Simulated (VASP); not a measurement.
# LaMg3 (P4/mmm) in VASP: single point with PBEsol

Aim: the single point of LaMg3 with PBEsol.

Everything below comes from runs of VASP 6.6.1. Logs are shortened: lines on timing, memory, paths and dates and some standing lists are left out, and cuts for length are marked.

## Step 1: The cell of the first run

The structure is tetragonal, space group P4/mmm (No. 123). The conventional cell has a = 4.753 Å, b = 4.753 Å, c = 4.967 Å, α = 90.00°, β = 90.00°, γ = 90.00°. Within 4.4 Å of La (site symmetry 4/mmm) lie 12 Mg at 3.36 to 3.44 Å. Within 4.4 Å of Mg (site symmetry mmm) lie 8 Mg at 3.36 to 3.44 Å and 4 La at 3.44 Å. Within 4.4 Å of Mg (site symmetry 4/mmm) lie 4 La at 3.36 Å and 8 Mg at 3.44 Å.

## Step 2: Single point, PBEsol

File INCAR:

```
PREC     = Accurate       # precision mode
ENCUT    = 520            # plane-wave cutoff, eV
EDIFF    = 1E-7           # SCF threshold, eV
ISMEAR   = 1              # smearing method
SIGMA    = 0.05           # smearing width, eV
LREAL    = False          # projectors in reciprocal space
LASPH    = True           # aspherical terms in the spheres
NELM     = 100            # most SCF steps
ALGO     = Normal         # electronic algorithm
ISIF     = 2              # what is computed and relaxed
LWAVE    = False          # write WAVECAR
LCHARG   = False          # write CHGCAR
GGA      = PS             # functional
NBANDS   = 16             # bands
```

File KPOINTS:

```
regular mesh
0
Gamma
  4 4 4
```

File POSCAR:

```
LaMg3
1.0
    4.7526530000      0.0000000000      0.0000000000
    0.0000000000      4.7526530000      0.0000000000
    0.0000000000      0.0000000000      4.9668650000
La Mg
1 3
Direct
    0.0000000000      0.0000000000      0.0000000000
    0.5000000000      0.0000000000      0.5000000000
    0.5000000000      0.5000000000      0.0000000000
    0.0000000000      0.5000000000      0.5000000000
```

Potentials or basis: VASP PAW PBE potentials, release 64 (La, Mg).

On the command line:

```bash
cat potpaw_PBE.64/La/POTCAR potpaw_PBE.64/Mg/POTCAR > POTCAR
mpirun -np 1 vasp_std > vasp.out
```

OUTCAR:

```text
PREC = Accurate
   ENCUT = 520
   EDIFF = 1E-7
   ISMEAR = 1
   LREAL = False
   LASPH = True
   NELM = 100
   ISIF = 2
   GGA = PS

 ion  position               nearest neighbor table
   1  0.000  0.000  0.000-   3 3.36   3 3.36   3 3.36   3 3.36   4 3.44   2 3.44   4 3.44   4 3.44
                             2 3.44   4 3.44   2 3.44   2 3.44
   2  0.500  0.000  0.500-   4 3.36   4 3.36   4 3.36   4 3.36   3 3.44   3 3.44   3 3.44   3 3.44
                             1 3.44   1 3.44   1 3.44   1 3.44
   3  0.500  0.500  0.000-   1 3.36   1 3.36   1 3.36   1 3.36   4 3.44   2 3.44   2 3.44   2 3.44
                             4 3.44   4 3.44   4 3.44   2 3.44
   4  0.000  0.500  0.500-   2 3.36   2 3.36   2 3.36   2 3.36   3 3.44   1 3.44   1 3.44   1 3.44
                             3 3.44   3 3.44   3 3.44   1 3.44

  LATTYP: Found a simple tetragonal cell.
 ALAT       =     4.7526530000
 C/A-ratio  =     1.0450720892

  Lattice vectors:

 A1 = (   4.7526530000,   0.0000000000,   0.0000000000)
 A2 = (   0.0000000000,   4.7526530000,   0.0000000000)
 A3 = (   0.0000000000,   0.0000000000,   4.9668650000)

Analysis of symmetry for initial positions (statically):
=====================================================================
 Subroutine PRICEL returns:
 Original cell was already a primitive cell.

 Routine SETGRP: Setting up the symmetry group for a
 simple tetragonal supercell.

 Subroutine GETGRP returns: Found 16 space group operations
 (whereof 16 operations were pure point group operations)
 out of a pool of 16 trial point group operations.

The static configuration has the point symmetry D_4h.

Analysis of symmetry for dynamics (positions and initial velocities):
=====================================================================
 Subroutine PRICEL returns:
 Original cell was already a primitive cell.

 Routine SETGRP: Setting up the symmetry group for a
 simple tetragonal supercell.

 Subroutine GETGRP returns: Found 16 space group operations
 (whereof 16 operations were pure point group operations)
 out of a pool of 16 trial point group operations.

The dynamic configuration has the point symmetry D_4h.

 Subroutine INISYM returns: Found 16 space group operations
 (whereof 16 operations are pure point group operations),
 and found     1 'primitive' translations

----------------------------------------------------------------------------------------

                                     Primitive cell

  volume of cell :     112.1901

  direct lattice vectors                    reciprocal lattice vectors
     4.752653000  0.000000000  0.000000000     0.210408797  0.000000000  0.000000000
     0.000000000  4.752653000  0.000000000     0.000000000  0.210408797  0.000000000
     0.000000000  0.000000000  4.966865000     0.000000000  0.000000000  0.201334242

  length of vectors
     4.752653000  4.752653000  4.966865000     0.210408797  0.210408797  0.201334242

  position of ions in fractional coordinates (direct lattice)
     0.000000000  0.000000000  0.000000000
     0.500000000  0.000000000  0.500000000
     0.500000000  0.500000000  0.000000000
     0.000000000  0.500000000  0.500000000

  ion indices of the primitive-cell ions
   primitive index   ion index
                 1           1
                 2           2
                 3           3
                 4           4

----------------------------------------------------------------------------------------

 KPOINTS: regular mesh

Automatic generation of k-mesh.
 Grid dimensions read from file:
 generate k-points for:    4    4    4

 Generating k-lattice:

  Cartesian coordinates                     Fractional coordinates (reciprocal lattice)
     0.052602199  0.000000000  0.000000000     0.250000000  0.000000000  0.000000000
     0.000000000  0.052602199  0.000000000     0.000000000  0.250000000  0.000000000
     0.000000000  0.000000000  0.050333561     0.000000000  0.000000000  0.250000000

  Length of vectors
     0.052602199  0.052602199  0.050333561

  Shift w.r.t. Gamma in fractional coordinates (k-lattice)
     0.000000000  0.000000000  0.000000000

 Subroutine IBZKPT returns following result:
 ===========================================

 Found     18 irreducible k-points:

 Following reciprocal coordinates:
            Coordinates               Weight
  0.000000  0.000000  0.000000      1.000000
  0.250000  0.000000  0.000000      4.000000
  0.500000  0.000000  0.000000      2.000000
  0.250000  0.250000  0.000000      4.000000
  0.500000  0.250000  0.000000      4.000000
  0.500000  0.500000  0.000000      1.000000
[... 10 lines left out ...]
  0.500000  0.250000  0.500000      4.000000
  0.500000  0.500000  0.500000      1.000000
   k-points           NKPTS =     18   k-points in BZ     NKDIM =     18   number of bands    NBANDS=     16
   number of dos      NEDOS =    301   number of ions     NIONS =      4
   total plane-waves  NPLWV =  51840
   dimension x,y,z NGX =    36 NGY =   36 NGZ =   40
   dimension x,y,z NGXF=    72 NGYF=   72 NGZF=   80
   ions per type =               1   3
   NGX,Y,Z   is equivalent  to a cutoff of  12.59, 12.59, 13.39 a.u.
   NGXF,Y,Z  is equivalent  to a cutoff of  25.19, 25.19, 26.78 a.u.
 SYSTEM =  unknown system
   PREC   = accura    normal or accurate (medium, high low for compatibility)
   ISTART =      0    job   : 0-new  1-cont  2-samecut
   ICHARG =      2    charge: 1-file 2-atom 10-const
   ISPIN  =      1    spin polarized calculation?
   LNONCOLLINEAR =      F non collinear calculations
   LSORBIT =      F    spin-orbit coupling
   LASPH  =      T    aspherical Exc in radial PAW
   ENCUT  =  520.0 eV  38.22 Ry    6.18 a.u.   8.84  8.84  9.24*2*pi/ulx,y,z
   NELM   =    100;   NELMIN=  2; NELMDL= -5     # of ELM steps
   EDIFF  = 0.1E-06   stopping-criterion for ELM
   LREAL  =      F    real-space projection
   EDIFFG = 0.1E-05   stopping-criterion for IOM
   NSW    =      0    number of steps for IOM
   IBRION =     -1    ionic relax: 0-MD 1-quasi-New 2-CG
   NFREE  =      0    steps in history (QN), initial steepest desc. (CG)
   ISIF   =      2    stress and relaxation
   ISYM   =      2    0-nonsym 1-usesym 2-fastsym
   POTIM  = 0.5000    time-step for ionic-motion
   TEBEG  =    0.0;   TEEND  =   0.0 temperature during run
   PSTRESS=    0.0 pullay stress
   NELECT =      17.0000    total number of electrons
   NUPDOWN=      -1.0000    fix difference up-down
   EMIN   =  10.00;   EMAX   =-10.00  energy-range for DOS
   EFERMI =   0.00;   METHOD = LEGACY
   ISMEAR =     1;   SIGMA  =   0.05  broadening in eV -4-tet -1-fermi 0-gaus
   EFERMI_NEDOS =   21; number of points for ismear=-14 and -15
   IALGO  =     38    algorithm
   IMIX   =      4    mixing-type and parameters
     AMIX     =   0.40;   BMIX     =  1.00
     AMIX_MAG =   1.60;   BMIX_MAG =  1.00
  volume/ion in A,a.u.               =      28.05       189.27
  Fermi-wavevector in a.u.,A,eV,Ry     =   0.872783  1.649321 10.364240  0.761750
  Thomas-Fermi vector in A             =   1.992081
   LORBIT       =      0    0 simple, 1 ext, 2 COOP (PROOUT), +10 PAW based schemes
   GGA     = PS    functional components
   LHFCALC =     F    Hartree Fock is set to
   AEXX    =    0.0000 exact exchange contribution
   IVDW    =     0    specifies the selected vdW correction
   LEPSILON=     F    determine dielectric tensor
   LRPA    =     F    only Hartree local field effects (RPA)
 non-spin polarized calculation
 Methfessel and Paxton  Order N= 1 SIGMA  =   0.05
  energy-cutoff  :      520.00
  volume of cell :      112.19
 maximum number of plane-waves:      3064
 NGX is ok and might be reduce to    36
   NGX = 17   NGY = 17   NGZ = 19

 number of electron      16.9999999 magnetization

 Free energy of the ion-electron system (eV)
  ---------------------------------------------------
  ext. energy  EPLUGINS =         0.00000000
  ---------------------------------------------------
  free energy    TOTEN  =       -10.58962254 eV

  energy without entropy =      -10.59055036  energy(sigma->0) =      -10.58993182

 E-fermi :   3.7826     XC(G=0):  -8.7320

 val. band max:        3.7387327514   @ k =   0.5000   0.5000   0.2500
 cond. band min:       3.7851376768   @ k =   0.2500   0.2500   0.0000
 fundamental gap:      0.0464049254
 Fermi energy:         3.7825846560

 k-point     1 :       0.0000    0.0000    0.0000
  band No.  band energies     occupation
      1     -28.9622      2.00000
      2     -12.6526      2.00000
      3     -12.6404      2.00000
      4     -12.6404      2.00000
      5      -1.7152      2.00000
      6       2.5114      2.00000
[... 8 lines left out ...]
     15       5.5104      0.00000
     16       5.6213      0.00000

 k-point     2 :       0.2500    0.0000    0.0000
  band No.  band energies     occupation
      1     -28.9604      2.00000
      2     -12.6944      2.00000
      3     -12.6479      2.00000
      4     -12.6361      2.00000
      5      -1.2220      2.00000
      6       1.8560      2.00000
[... 8 lines left out ...]
     15       5.7458      0.00000
     16       5.7469      0.00000

 k-point     3 :       0.5000    0.0000    0.0000
  band No.  band energies     occupation
      1     -28.9586      2.00000
      2     -12.7472      2.00000
      3     -12.6432      2.00000
      4     -12.6317      2.00000
      5       0.0698      2.00000
      6       0.1331      2.00000
[... 8 lines left out ...]
     15       5.7610      0.00000
     16       5.7689      0.00000
[... 248 lines left out ...]
 k-point    17 :       0.5000    0.2500    0.5000
  band No.  band energies     occupation
      1     -28.9552      2.00000
      2     -12.7288      2.00000
      3     -12.7027      2.00000
      4     -12.6742      2.00000
      5       0.7800      2.00000
      6       1.6832      2.00000
[... 8 lines left out ...]
     15       5.7107      0.00000
     16       5.7516      0.00000

 k-point    18 :       0.5000    0.5000    0.5000
  band No.  band energies     occupation
      1     -28.9535      2.00000
      2     -12.7210      2.00000
      3     -12.7210      2.00000
      4     -12.6955      2.00000
      5       1.4886      2.00000
      6       1.5713      2.00000
[... 8 lines left out ...]
     15       5.7522      0.00000
     16       5.7522      0.00000

------------------------ aborting loop because EDIFF is reached ----------------------------------------

  FORCE on cell =-STRESS in cart. coord.  units (eV):
  Direction    XX          YY          ZZ          XY          YZ          ZX
  --------------------------------------------------------------------------------------
  -------------------------------------------------------------------------------------
  Total       -0.9884547     -0.9884547     -0.1305715      0.0000000      0.0000000      0.0000000
  in kB      -14.1160367    -14.1160367     -1.8646806      0.0000000      0.0000000      0.0000000
  external PRESSURE =     -10.0322513 kB  Pullay stress =       0.0000000 kB

 VOLUME and BASIS-vectors are now :
 -----------------------------------------------------------------------------
  energy-cutoff  :      520.00
  volume of cell :      112.19
      direct lattice vectors                 reciprocal lattice vectors
     4.752653000  0.000000000  0.000000000     0.210408797  0.000000000  0.000000000
     0.000000000  4.752653000  0.000000000     0.000000000  0.210408797  0.000000000
     0.000000000  0.000000000  4.966865000     0.000000000  0.000000000  0.201334242

 POSITION                                       TOTAL-FORCE (eV/Angst)
 -----------------------------------------------------------------------------------
      0.00000      0.00000      0.00000         0.000000      0.000000      0.000000
      2.37633      0.00000      2.48343         0.000000      0.000000      0.000000
      2.37633      2.37633      0.00000         0.000000      0.000000      0.000000
      0.00000      2.37633      2.48343         0.000000      0.000000      0.000000
 -----------------------------------------------------------------------------------
    total drift:                                0.000000     -0.000000     -0.000000

  FREE ENERGIE OF THE ION-ELECTRON SYSTEM (eV)
  ---------------------------------------------------
  free  energy   TOTEN  =       -10.5896225446 eV

  energy  without entropy=      -10.5905503619  energy(sigma->0) =      -10.58993182
```

It took 28 s on 1 thread of Intel Xeon Platinum 8559C (Emerald Rapids), shared host; peak memory 0.24 GiB.

Results:

```yaml
Free_energy: -10.5896 eV
Pressure: -1.0 GPa
Band_gap_on_the_k_mesh: zero (an odd number of electrons rules out a gap without spin polarisation)
```

Stress tensor (GPa, compression positive):
```
-1.41  0.00  0.00
 0.00 -1.41  0.00
 0.00  0.00 -0.19
```

Caveat: the PAW data sets were made with another functional, which shifts forces and pressure a little; spin-orbit coupling is left out, which moves the levels of the heavy elements.

The gap in the log of VASP goes by the Fermi energy; the results here count the filled bands.